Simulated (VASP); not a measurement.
# RbLuSe2 (R-3m) in VASP: further runs

Runs on RbLuSe2. Level: PBEsol. Tasks: single point.

Everything below comes from runs of VASP 6.6.1. Logs are shortened: lines on timing, memory, paths and dates and some standing lists are left out, and cuts for length are marked.

### Step 1. The cell of the first run

The structure is trigonal, space group R-3m (No. 166). Conventional cell: a = 4.088 Å, b = 4.088 Å, c = 23.614 Å, α = 90.00°, β = 90.00°, γ = 120.00°. Rb (site symmetry -3m) has 6 Se at 3.36 Å and 6 Rb at 4.09 Å within 4.4 Å. Lu (site symmetry -3m) has 6 Se at 2.82 Å within 3.7 Å. Se (site symmetry 3m) has 3 Lu at 2.82 Å and 3 Rb at 3.36 Å within 3.7 Å.

### Step 2. Single point, PBEsol (equal xx and yy strain of -1 %)

File INCAR:

```
SYSTEM = RbLuSe2
PREC = Accurate
ENCUT = 520
EDIFF = 1E-6
ISMEAR = -1
SIGMA = 0.03
LREAL = .False.
LASPH = .True.
NELM = 80
ALGO = Normal
ISIF = 2
LWAVE = .False.
LCHARG = .False.
GGA = PS
NBANDS = 31
```

File KPOINTS:

```
Automatic mesh
0
Gamma
  7 7 7
  0 0 0
```

File POSCAR:

```
RbLuSe2
1.0
    2.0440540069      1.1801351311      7.8713300000
   -2.0440540069      1.1801351311      7.8713300000
    0.0000000000     -2.3602702622      7.8713300000
Rb Lu Se
1 1 2
Direct
    0.0000000000      0.0000000000      0.0000000000
    0.5000000000      0.5000000000      0.5000000000
    0.2317900000      0.2317900000      0.2317900000
    0.7682100000      0.7682100000      0.7682100000
```

Potentials or basis: VASP PAW PBE potentials, release 64 (Rb_sv, Lu, Se).

Launch:

```
> cat potpaw_PBE.64/Rb_sv/POTCAR potpaw_PBE.64/Lu/POTCAR potpaw_PBE.64/Se/POTCAR > POTCAR
> mpirun -np 1 vasp_std > vasp.out
```

OUTCAR:

```text
SYSTEM = RbLuSe2
   PREC = Accurate
   ENCUT = 520
   EDIFF = 1E-6
   ISMEAR = -1
   LREAL = .False.
   LASPH = .True.
   NELM = 80
   ISIF = 2
   GGA = PS

 ion  position               nearest neighbor table
   1  0.000  0.000  0.000-   4 3.36   3 3.36   4 3.36   4 3.36   3 3.36   3 3.36   2 4.59   2 4.59
                             2 4.59   2 4.59   2 4.59   2 4.59
   2  0.500  0.500  0.500-   3 2.82   4 2.82   3 2.82   3 2.82   4 2.82   4 2.82   1 4.59   1 4.59
                             1 4.59   1 4.59   1 4.59   1 4.59
   3  0.232  0.232  0.232-   2 2.82   2 2.82   2 2.82   1 3.36   1 3.36   1 3.36
   4  0.768  0.768  0.768-   2 2.82   2 2.82   2 2.82   1 3.36   1 3.36   1 3.36

  LATTYP: Found a trigonal (rhomboedric) cell.
 ALAT       =     8.2175855140
 COS(alpha) =     0.8762553978

  Lattice vectors:

 A1 = (   2.0440540069,   1.1801351311,   7.8713300000)
 A2 = (  -2.0440540069,   1.1801351311,   7.8713300000)
 A3 = (   0.0000000000,  -2.3602702622,   7.8713300000)

Analysis of symmetry for initial positions (statically):
=====================================================================
 Subroutine PRICEL returns:
 Original cell was already a primitive cell.

 Routine SETGRP: Setting up the symmetry group for a
 trigonal (rhombohedral) supercell.

 Subroutine GETGRP returns: Found 12 space group operations
 (whereof 12 operations were pure point group operations)
 out of a pool of 12 trial point group operations.

The static configuration has the point symmetry D_3d.

Analysis of symmetry for dynamics (positions and initial velocities):
=====================================================================
 Subroutine PRICEL returns:
 Original cell was already a primitive cell.

 Routine SETGRP: Setting up the symmetry group for a
 trigonal (rhombohedral) supercell.

 Subroutine GETGRP returns: Found 12 space group operations
 (whereof 12 operations were pure point group operations)
 out of a pool of 12 trial point group operations.

The dynamic configuration has the point symmetry D_3d.

 Subroutine INISYM returns: Found 12 space group operations
 (whereof 12 operations are pure point group operations),
 and found     1 'primitive' translations

----------------------------------------------------------------------------------------

                                     Primitive cell

  volume of cell :     113.9262

  direct lattice vectors                    reciprocal lattice vectors
     2.044054007  1.180135131  7.871330000     0.244611932  0.141226765  0.042347778
    -2.044054007  1.180135131  7.871330000    -0.244611932  0.141226765  0.042347778
[... 92 lines left out ...]
   NSW    =      0    number of steps for IOM
   IBRION =     -1    ionic relax: 0-MD 1-quasi-New 2-CG
   NFREE  =      0    steps in history (QN), initial steepest desc. (CG)
   ISIF   =      2    stress and relaxation
   ISYM   =      2    0-nonsym 1-usesym 2-fastsym
   POTIM  = 0.5000    time-step for ionic-motion
   TEBEG  =    0.0;   TEEND  =   0.0 temperature during run
   PSTRESS=    0.0 pullay stress
   NELECT =      46.0000    total number of electrons
   NUPDOWN=      -1.0000    fix difference up-down
   EMIN   =  10.00;   EMAX   =-10.00  energy-range for DOS
   EFERMI =   0.00;   METHOD = LEGACY
   ISMEAR =    -1;   SIGMA  =   0.03  broadening in eV -4-tet -1-fermi 0-gaus
   EFERMI_NEDOS =   21; number of points for ismear=-14 and -15
   IALGO  =     38    algorithm
   IMIX   =      4    mixing-type and parameters
     AMIX     =   0.40;   BMIX     =  1.00
     AMIX_MAG =   1.60;   BMIX_MAG =  1.00
  volume/ion in A,a.u.               =      28.48       192.20
  Fermi-wavevector in a.u.,A,eV,Ry     =   1.210003  2.286573 19.920374  1.464106
  Thomas-Fermi vector in A             =   2.345563
   LORBIT       =      0    0 simple, 1 ext, 2 COOP (PROOUT), +10 PAW based schemes
   GGA     = PS    functional components
   LHFCALC =     F    Hartree Fock is set to
   AEXX    =    0.0000 exact exchange contribution
   IVDW    =     0    specifies the selected vdW correction
   LEPSILON=     F    determine dielectric tensor
   LRPA    =     F    only Hartree local field effects (RPA)
 non-spin polarized calculation
  energy-cutoff  :      520.00
  volume of cell :      113.93
 maximum number of plane-waves:      3096
 NGX is ok and might be reduce to    64
   NGX = 31   NGY = 31   NGZ = 31

 number of electron      45.9999998 magnetization

 Free energy of the ion-electron system (eV)
  ---------------------------------------------------
  ext. energy  EPLUGINS =         0.00000000
  ---------------------------------------------------
  free energy    TOTEN  =       -20.40708016 eV

  energy without entropy =      -20.40708016  energy(sigma->0) =      -20.40708016

 E-fermi :   2.4026     XC(G=0):  -9.3339

 val. band max:        1.6812420560   @ k =   0.0000   0.0000   0.0000
 cond. band min:       3.4569184270   @ k =  -0.4286  -0.4286   0.1429
 fundamental gap:      1.7756763710
 Fermi energy:         2.4025640797

 k-point     1 :       0.0000    0.0000    0.0000
  band No.  band energies     occupation
      1     -53.8509      2.00000
      2     -24.6464      2.00000
      3     -24.5580      2.00000
      4     -24.4845      2.00000
      5     -24.4845      2.00000
      6     -10.5650      2.00000
[... 805 lines left out ...]
     30       7.2935      0.00000
     31       7.9709      0.00000

 [... further k-points ...]

------------------------ aborting loop because EDIFF is reached ----------------------------------------

  FORCE on cell =-STRESS in cart. coord.  units (eV):
  Direction    XX          YY          ZZ          XY          YZ          ZX
  --------------------------------------------------------------------------------------
  -------------------------------------------------------------------------------------
  Total        0.0804200      0.0804200     -0.1129674      0.0000000     -0.0000000      0.0000000
  in kB        1.1309699      1.1309699     -1.5886946      0.0000000     -0.0000000      0.0000000
  external PRESSURE =       0.2244151 kB  Pullay stress =       0.0000000 kB

 VOLUME and BASIS-vectors are now :
 -----------------------------------------------------------------------------
  energy-cutoff  :      520.00
  volume of cell :      113.93
      direct lattice vectors                 reciprocal lattice vectors
     2.044054007  1.180135131  7.871330000     0.244611932  0.141226765  0.042347778
    -2.044054007  1.180135131  7.871330000    -0.244611932  0.141226765  0.042347778
     0.000000000 -2.360270262  7.871330000     0.000000000 -0.282453530  0.042347778

 POSITION                                       TOTAL-FORCE (eV/Angst)
 -----------------------------------------------------------------------------------
      0.00000      0.00000      0.00000        -0.000000      0.000000     -0.000000
      0.00000      0.00000     11.80700         0.000000      0.000000      0.000000
      0.00000      0.00000      5.47349        -0.000000     -0.000000     -0.057958
      0.00000      0.00000     18.14050        -0.000000      0.000000      0.057958
 -----------------------------------------------------------------------------------
    total drift:                                0.000000      0.000000     -0.000000

  FREE ENERGIE OF THE ION-ELECTRON SYSTEM (eV)
  ---------------------------------------------------
  free  energy   TOTEN  =       -20.4070801570 eV

  energy  without entropy=      -20.4070801570  energy(sigma->0) =      -20.40708016
```

OSZICAR:

```text
N       E                     dE             d eps       ncg     rms          rms(c)
DAV:   1     0.326315727672E+03    0.32632E+03   -0.19100E+04  3956   0.378E+03
DAV:   2     0.199016013447E+02   -0.30641E+03   -0.28864E+03  3432   0.626E+02
DAV:   3    -0.181124135847E+02   -0.38014E+02   -0.37400E+02  3509   0.118E+02
DAV:   4    -0.211234079463E+02   -0.30110E+01   -0.29893E+01  4810   0.299E+01
DAV:   5    -0.212178067986E+02   -0.94399E-01   -0.94291E-01  3587   0.391E+00    0.748E+00
DAV:   6    -0.204789174739E+02    0.73889E+00   -0.13804E+00  4680   0.389E+01    0.436E+00
DAV:   7    -0.204069431684E+02    0.71974E-01   -0.10443E+00  3613   0.470E+00    0.177E+00
DAV:   8    -0.204055767316E+02    0.13664E-02   -0.99152E-02  3916   0.350E+00    0.534E-01
DAV:   9    -0.204063538911E+02   -0.77716E-03   -0.84558E-03  3684   0.124E+00    0.158E-01
DAV:  10    -0.204068575667E+02   -0.50368E-03   -0.16921E-03  3872   0.193E-01    0.995E-02
DAV:  11    -0.204070568515E+02   -0.19928E-03   -0.25746E-04  3309   0.130E-01    0.258E-02
DAV:  12    -0.204070765400E+02   -0.19688E-04   -0.66949E-05  3828   0.589E-02    0.892E-03
DAV:  13    -0.204070801800E+02   -0.36400E-05   -0.14737E-05  3235   0.233E-02    0.293E-03
DAV:  14    -0.204070801570E+02    0.22963E-07   -0.10369E-06  2461   0.107E-02
   1 F= -.20407080E+02 E0= -.20407080E+02  d E =-.705233E-12
```

stdout:

```text
POSCAR found type information on POSCAR RbLuSe
 POSCAR found :  3 types and       4 ions
 scaLAPACK will be used
 -----------------------------------------------------------------------------
|                                                                             |
|                                                                             |
|     You enforced a specific xc type in the INCAR file but a different       |
|     I HOPE YOU KNOW WHAT YOU ARE DOING!                                     |
|                                                                             |
 -----------------------------------------------------------------------------

 LDA part: xc-table for (Slater+PW92), standard interpolation
 POSCAR, INCAR and KPOINTS ok, starting setup
 FFT: planning ... GRIDC
 FFT: planning ... GRID_SOFT
 FFT: planning ... GRID
 WAVECAR not read
 entering main loop
```

Wall time 7.5 min (1 thread of Intel Xeon Platinum 8559C (Emerald Rapids), shared host); peak memory 0.66 GiB.

What came out:

- Free energy: -20.4071 eV
- Pressure: 0.0 GPa
- Largest force: 0.058 eV/Å
- Band gap on the k mesh: 1.78 eV (least direct gap 2.50 eV)

Forces in eV/Å, atoms in the order of the input:
```
Rb   0.000  0.000  0.000
Lu   0.000  0.000  0.000
Se   0.000  0.000 -0.058
Se   0.000  0.000  0.058
```

Caveat: the cell differs from its parent crystal (equal xx and yy strain of -1 %); the PAW data sets were made with another functional, which shifts forces and pressure a little; spin-orbit coupling is left out, which moves the levels of the heavy elements.

[end of part 1 of 2]
